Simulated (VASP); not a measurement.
# SrSiGe (P-6m2) in VASP: a series of runs

The runs below take SrSiGe through single point, with PBEsol.

All numbers are computed with VASP 6.6.1; they aren't measurements. Logs are shortened: lines on timing, memory, paths and dates and some standing lists are left out, and cuts for length are marked.

## (1) Starting point

The structure is hexagonal, space group P-6m2 (No. 187). Conventional cell: a = 4.334 Å, b = 4.334 Å, c = 4.532 Å, α = 90.00°, β = 90.00°, γ = 120.00°. Sr (site symmetry -6m2) is surrounded by 6 Si at 3.38 Å and 6 Ge at 3.38 Å. Si (site symmetry -6m2) has 3 Ge at 2.50 Å as nearest neighbours. Ge (site symmetry -6m2) is surrounded by 3 Si at 2.50 Å.

The cell comes from a database or a generator and needn't be the stable form of this composition.

## (2) Single point, PBEsol

Input file INCAR:

```
SYSTEM = SrSiGe
ALGO     = Normal         ! electronic algorithm
EDIFF    = 1E-6           ! SCF threshold, eV
ENCUT    = 520            ! plane-wave cutoff, eV
GGA      = PS             ! functional
ISIF     = 2              ! what is computed and relaxed
ISMEAR   = 1              ! smearing method
LASPH    = .True.         ! aspherical terms in the spheres
LCHARG   = .True.         ! write CHGCAR
LELF     = .True.         ! ELF
LREAL    = .False.        ! projectors in reciprocal space
LVHAR    = .True.       
LWAVE    = .False.        ! write WAVECAR
NBANDS   = 21             ! bands
NELM     = 60             ! most SCF steps
PREC     = Accurate       ! precision mode
SIGMA    = 0.5            ! smearing width, eV
```

Input file KPOINTS:

```
k-points
0
Gamma
  8 8 7
  0 0 0
```

Input file POSCAR:

```
SrSiGe
1.0
    4.3342355800      0.0000000000      0.0000000000
   -2.1671177900      3.7535581200      0.0000000000
    0.0000000000      0.0000000000      4.5315480000
Sr Si Ge
1 1 1
Direct
    0.6666666667      0.3333333333      0.0000000000
    0.3333333333      0.6666666667      0.5000000000
    0.0000000000      0.0000000000      0.5000000000
```

Potentials or basis: VASP PAW PBE potentials, release 64 (Sr_sv, Si, Ge_d).

Launch:

```
$ cat potpaw_PBE.64/Sr_sv/POTCAR potpaw_PBE.64/Si/POTCAR potpaw_PBE.64/Ge_d/POTCAR > POTCAR
$ mpirun -np 1 vasp_std > vasp.out
```

OUTCAR:

```text
SYSTEM = SrSiGe
   EDIFF = 1E-6
   ENCUT = 520
   GGA = PS
   ISIF = 2
   ISMEAR = 1
   LASPH = .True.
   LREAL = .False.
   NELM = 60
   PREC = Accurate

 ion  position               nearest neighbor table
   1  0.667  0.333  0.000-   3 3.38   3 3.38   2 3.38   2 3.38   3 3.38   3 3.38   2 3.38   2 3.38
                             2 3.38   2 3.38   3 3.38   3 3.38
   2  0.333  0.667  0.500-   3 2.50   3 2.50   3 2.50   1 3.38   1 3.38   1 3.38   1 3.38   1 3.38
                             1 3.38
   3  0.000  0.000  0.500-   2 2.50   2 2.50   2 2.50   1 3.38   1 3.38   1 3.38   1 3.38   1 3.38
                             1 3.38

  LATTYP: Found a hexagonal cell.
 ALAT       =     4.3342355800
 C/A-ratio  =     1.0455241568

  Lattice vectors:

 A1 = (   4.3342355800,   0.0000000000,   0.0000000000)
 A2 = (  -2.1671177900,   3.7535581200,   0.0000000000)
 A3 = (   0.0000000000,   0.0000000000,   4.5315480000)

Analysis of symmetry for initial positions (statically):
=====================================================================
 Subroutine PRICEL returns:
 Original cell was already a primitive cell.

 Routine SETGRP: Setting up the symmetry group for a
 hexagonal supercell.

 Subroutine GETGRP returns: Found 12 space group operations
 (whereof 12 operations were pure point group operations)
 out of a pool of 24 trial point group operations.

The static configuration has the point symmetry D_3h.

Analysis of symmetry for dynamics (positions and initial velocities):
=====================================================================
 Subroutine PRICEL returns:
 Original cell was already a primitive cell.

 Routine SETGRP: Setting up the symmetry group for a
 hexagonal supercell.

 Subroutine GETGRP returns: Found 12 space group operations
 (whereof 12 operations were pure point group operations)
 out of a pool of 24 trial point group operations.

The dynamic configuration has the point symmetry D_3h.

 Subroutine INISYM returns: Found 12 space group operations
 (whereof 12 operations are pure point group operations),
 and found     1 'primitive' translations

----------------------------------------------------------------------------------------

                                     Primitive cell

  volume of cell :      73.7229

  direct lattice vectors                    reciprocal lattice vectors
     4.334235580  0.000000000  0.000000000     0.230721192  0.133206942  0.000000000
    -2.167117790  3.753558120  0.000000000     0.000000000  0.266413885  0.000000000
     0.000000000  0.000000000  4.531548000     0.000000000  0.000000000  0.220675142

  length of vectors
     4.334235580  4.334235582  4.531548000     0.266413885  0.266413885  0.220675142

  position of ions in fractional coordinates (direct lattice)
     0.666666667  0.333333333  0.000000000
     0.333333333  0.666666667  0.500000000
     0.000000000  0.000000000  0.500000000

  ion indices of the primitive-cell ions
   primitive index   ion index
                 1           1
                 2           2
                 3           3

----------------------------------------------------------------------------------------

 KPOINTS: k-points

Automatic generation of k-mesh.
 Grid dimensions read from file:
 generate k-points for:    8    8    7

 Generating k-lattice:

  Cartesian coordinates                     Fractional coordinates (reciprocal lattice)
     0.028840149  0.016650868  0.000000000     0.125000000  0.000000000  0.000000000
     0.000000000  0.033301736  0.000000000     0.000000000  0.125000000  0.000000000
     0.000000000  0.000000000  0.031525020     0.000000000  0.000000000  0.142857143

  Length of vectors
     0.033301736  0.033301736  0.031525020

  Shift w.r.t. Gamma in fractional coordinates (k-lattice)
     0.000000000  0.000000000  0.000000000

 Subroutine IBZKPT returns following result:
 ===========================================

 Found     40 irreducible k-points:

 Following reciprocal coordinates:
            Coordinates               Weight
  0.000000  0.000000  0.000000      1.000000
  0.125000  0.000000  0.000000      6.000000
  0.250000  0.000000  0.000000      6.000000
  0.375000 -0.000000  0.000000      6.000000
  0.500000  0.000000  0.000000      3.000000
  0.125000  0.125000  0.000000      6.000000
[... 16 lines left out ...]
  0.250000  0.000000  0.285714     12.000000
  0.375000 -0.000000  0.285714     12.000000
 [... further k-points ...]
   k-points           NKPTS =     40   k-points in BZ     NKDIM =     40   number of bands    NBANDS=     21
   number of dos      NEDOS =    301   number of ions     NIONS =      3
   total plane-waves  NPLWV =  36864
   dimension x,y,z NGX =    32 NGY =   32 NGZ =   36
   dimension x,y,z NGXF=    64 NGYF=   64 NGZF=   72
   ions per type =               1   1   1
   NGX,Y,Z   is equivalent  to a cutoff of  12.27, 12.27, 13.21 a.u.
   NGXF,Y,Z  is equivalent  to a cutoff of  24.55, 24.55, 26.41 a.u.
 SYSTEM =  SrSiGe
   PREC   = accura    normal or accurate (medium, high low for compatibility)
   ISTART =      0    job   : 0-new  1-cont  2-samecut
   ICHARG =      2    charge: 1-file 2-atom 10-const
   ISPIN  =      1    spin polarized calculation?
   LNONCOLLINEAR =      F non collinear calculations
   LSORBIT =      F    spin-orbit coupling
   LASPH  =      T    aspherical Exc in radial PAW
   ENCUT  =  520.0 eV  38.22 Ry    6.18 a.u.   8.06  8.06  8.43*2*pi/ulx,y,z
   NELM   =     60;   NELMIN=  2; NELMDL= -5     # of ELM steps
   EDIFF  = 0.1E-05   stopping-criterion for ELM
   LREAL  =      F    real-space projection
   EDIFFG = 0.1E-04   stopping-criterion for IOM
   NSW    =      0    number of steps for IOM
   IBRION =     -1    ionic relax: 0-MD 1-quasi-New 2-CG
   NFREE  =      0    steps in history (QN), initial steepest desc. (CG)
   ISIF   =      2    stress and relaxation
   ISYM   =      2    0-nonsym 1-usesym 2-fastsym
   POTIM  = 0.5000    time-step for ionic-motion
   TEBEG  =    0.0;   TEEND  =   0.0 temperature during run
   PSTRESS=    0.0 pullay stress
   NELECT =      28.0000    total number of electrons
   NUPDOWN=      -1.0000    fix difference up-down
   EMIN   =  10.00;   EMAX   =-10.00  energy-range for DOS
   EFERMI =   0.00;   METHOD = LEGACY
   ISMEAR =     1;   SIGMA  =   0.50  broadening in eV -4-tet -1-fermi 0-gaus
   EFERMI_NEDOS =   21; number of points for ismear=-14 and -15
   IALGO  =     38    algorithm
   IMIX   =      4    mixing-type and parameters
     AMIX     =   0.40;   BMIX     =  1.00
     AMIX_MAG =   1.60;   BMIX_MAG =  1.00
  volume/ion in A,a.u.               =      24.57       165.84
  Fermi-wavevector in a.u.,A,eV,Ry     =   1.185569  2.240400 19.123987  1.405573
  Thomas-Fermi vector in A             =   2.321760
   LORBIT       =      0    0 simple, 1 ext, 2 COOP (PROOUT), +10 PAW based schemes
   GGA     = PS    functional components
   LHFCALC =     F    Hartree Fock is set to
   AEXX    =    0.0000 exact exchange contribution
   IVDW    =     0    specifies the selected vdW correction
   LEPSILON=     F    determine dielectric tensor
   LRPA    =     F    only Hartree local field effects (RPA)
 non-spin polarized calculation
 Methfessel and Paxton  Order N= 1 SIGMA  =   0.50
  energy-cutoff  :      520.00
  volume of cell :       73.72
 maximum number of plane-waves:      2002
   NGX = 17   NGY = 17   NGZ = 17

 number of electron      27.9999990 magnetization

 Free energy of the ion-electron system (eV)
  ---------------------------------------------------
  ext. energy  EPLUGINS =         0.00000000
  ---------------------------------------------------
  free energy    TOTEN  =       -13.70767989 eV

  energy without entropy =      -13.70760125  energy(sigma->0) =      -13.70765368

 E-fermi :   4.6227     XC(G=0):  -9.7731

 val. band max:        4.5751241213   @ k =   0.2500   0.1250   0.0000
 cond. band min:       4.6281979387   @ k =   0.1250   0.1250   0.4286
 fundamental gap:      0.0530738173
 Fermi energy:         4.6226935943

 k-point     1 :       0.0000    0.0000    0.0000
  band No.  band energies     occupation
      1     -30.5913      2.00000
      2     -19.8197      2.00000
      3     -19.8197      2.00000
      4     -19.7617      2.00000
      5     -19.7617      2.00000
      6     -19.7593      2.00000
[... 13 lines left out ...]
     20       8.8754     -0.00000
     21       9.0963     -0.00000

 k-point     2 :       0.1250    0.0000    0.0000
  band No.  band energies     occupation
      1     -30.5899      2.00000
      2     -19.8197      2.00000
      3     -19.8191      2.00000
      4     -19.7620      2.00000
      5     -19.7618      2.00000
      6     -19.7589      2.00000
[... 13 lines left out ...]
     20       8.8830     -0.00000
     21       9.2152     -0.00000

 k-point     3 :       0.2500    0.0000    0.0000
  band No.  band energies     occupation
      1     -30.5867      2.00000
      2     -19.8199      2.00000
      3     -19.8177      2.00000
      4     -19.7626      2.00000
      5     -19.7619      2.00000
      6     -19.7579      2.00000
[... 13 lines left out ...]
     20       8.4804     -0.00000
     21       9.9959     -0.00000

 k-point     4 :       0.3750   -0.0000    0.0000
  band No.  band energies     occupation
      1     -30.5835      2.00000
      2     -19.8201      2.00000
      3     -19.8163      2.00000
      4     -19.7632      2.00000
      5     -19.7620      2.00000
      6     -19.7570      2.00000
[... 13 lines left out ...]
     20       9.2895     -0.00000
     21      10.8070     -0.00000

 k-point     5 :       0.5000    0.0000    0.0000
  band No.  band energies     occupation
      1     -30.5821      2.00000
      2     -19.8201      2.00000
      3     -19.8158      2.00000
      4     -19.7635      2.00000
      5     -19.7621      2.00000
      6     -19.7566      2.00000
[... 13 lines left out ...]
     20       9.6845     -0.00000
     21      11.8317     -0.00000

 k-point     6 :       0.1250    0.1250    0.0000
  band No.  band energies     occupation
      1     -30.5877      2.00000
      2     -19.8198      2.00000
      3     -19.8182      2.00000
      4     -19.7624      2.00000
      5     -19.7619      2.00000
      6     -19.7582      2.00000
[... 13 lines left out ...]
     20       9.0868     -0.00000
     21       9.3320     -0.00000

 k-point     7 :       0.2500    0.1250    0.0000
  band No.  band energies     occupation
      1     -30.5844      2.00000
      2     -19.8198      2.00000
      3     -19.8170      2.00000
      4     -19.7630      2.00000
      5     -19.7621      2.00000
      6     -19.7573      2.00000
[... 13 lines left out ...]
     20       9.5273     -0.00000
     21      10.2271     -0.00000
[... 291 lines left out ...]
      1     -30.5807      2.00000
      2     -19.8190      2.00000
      3     -19.8166      2.00000
      4     -19.7631      2.00000
      5     -19.7627      2.00000
      6     -19.7561      2.00000
[... 13 lines left out ...]
     20       9.6084     -0.00000
     21      10.8283     -0.00000

 k-point    21 :       0.0000    0.0000    0.2857
  band No.  band energies     occupation
      1     -30.5894      2.00000
      2     -19.8196      2.00000
      3     -19.8196      2.00000
      4     -19.7621      2.00000
      5     -19.7621      2.00000
      6     -19.7585      2.00000
[... 13 lines left out ...]
     20       8.0097     -0.00000
     21      10.1834     -0.00000

 k-point    22 :       0.1250    0.0000    0.2857
  band No.  band energies     occupation
      1     -30.5881      2.00000
      2     -19.8197      2.00000
      3     -19.8190      2.00000
      4     -19.7622      2.00000
      5     -19.7621      2.00000
      6     -19.7581      2.00000
[... 13 lines left out ...]
     20       9.3966     -0.00000
     21       9.5635     -0.00000

 k-point    23 :       0.2500    0.0000    0.2857
  band No.  band energies     occupation
      1     -30.5849      2.00000
      2     -19.8199      2.00000
      3     -19.8176      2.00000
      4     -19.7626      2.00000
      5     -19.7623      2.00000
      6     -19.7572      2.00000
[... 13 lines left out ...]
     20       9.2082     -0.00000
     21      10.4062     -0.00000

 k-point    24 :       0.3750   -0.0000    0.2857
  band No.  band energies     occupation
      1     -30.5818      2.00000
      2     -19.8202      2.00000
      3     -19.8163      2.00000
      4     -19.7630      2.00000
      5     -19.7625      2.00000
      6     -19.7562      2.00000
[... 13 lines left out ...]
     20      10.1243     -0.00000
     21      10.3205     -0.00000

 [... further k-points ...]
[... 5 lines left out ...]
  --------------------------------------------------------------------------------------
  -------------------------------------------------------------------------------------
  Total       -1.0255981     -1.0255981     -0.7697670      0.0000000     -0.0000000     -0.0000000
  in kB      -22.2887407    -22.2887407    -16.7289089      0.0000000     -0.0000000     -0.0000000
  external PRESSURE =     -20.4354634 kB  Pullay stress =       0.0000000 kB

 VOLUME and BASIS-vectors are now :
 -----------------------------------------------------------------------------
  energy-cutoff  :      520.00
  volume of cell :       73.72
      direct lattice vectors                 reciprocal lattice vectors
     4.334235580  0.000000000  0.000000000     0.230721192  0.133206942  0.000000000
    -2.167117790  3.753558120  0.000000000     0.000000000  0.266413885  0.000000000
     0.000000000  0.000000000  4.531548000     0.000000000  0.000000000  0.220675142

 POSITION                                       TOTAL-FORCE (eV/Angst)
 -----------------------------------------------------------------------------------
      2.16712      1.25119      0.00000        -0.000000     -0.000000      0.000000
     -0.00000      2.50237      2.26577         0.000000      0.000000      0.000000
      0.00000      0.00000      2.26577        -0.000000      0.000000      0.000000
 -----------------------------------------------------------------------------------
    total drift:                                0.000002     -0.000001      0.000000

  FREE ENERGIE OF THE ION-ELECTRON SYSTEM (eV)
  ---------------------------------------------------
  free  energy   TOTEN  =       -13.7076798902 eV

  energy  without entropy=      -13.7076012510  energy(sigma->0) =      -13.70765368
```

Run time: 71 s. Hardware: 1 thread of AMD EPYC 7R43 (Zen 3), shared host; peak memory 0.19 GiB.

Results:

```
Free energy            : -13.7077 eV
Pressure               : -2.0 GPa
Band gap on the k mesh : none (metal or under the smearing width)
```

Levels at points of the mesh, in eV from the Fermi level:
```csv
k point,band 10,band 11,band 12,band 13,band 14,band 15,band 16,band 17,band 18,band 19
"(0.00, 0.00, 0.00)",-11.15,-2.30,-2.30,-2.24,-1.97,0.05,1.80,1.80,3.74,4.25
"(0.50, 0.00, 0.00)",-9.28,-7.81,-3.12,-1.63,-1.44,0.93,2.63,3.24,3.51,4.70
```

Caveat: the PAW data sets were made with another functional, which shifts forces and pressure a little.

(Part 1 of 2 ends here.)
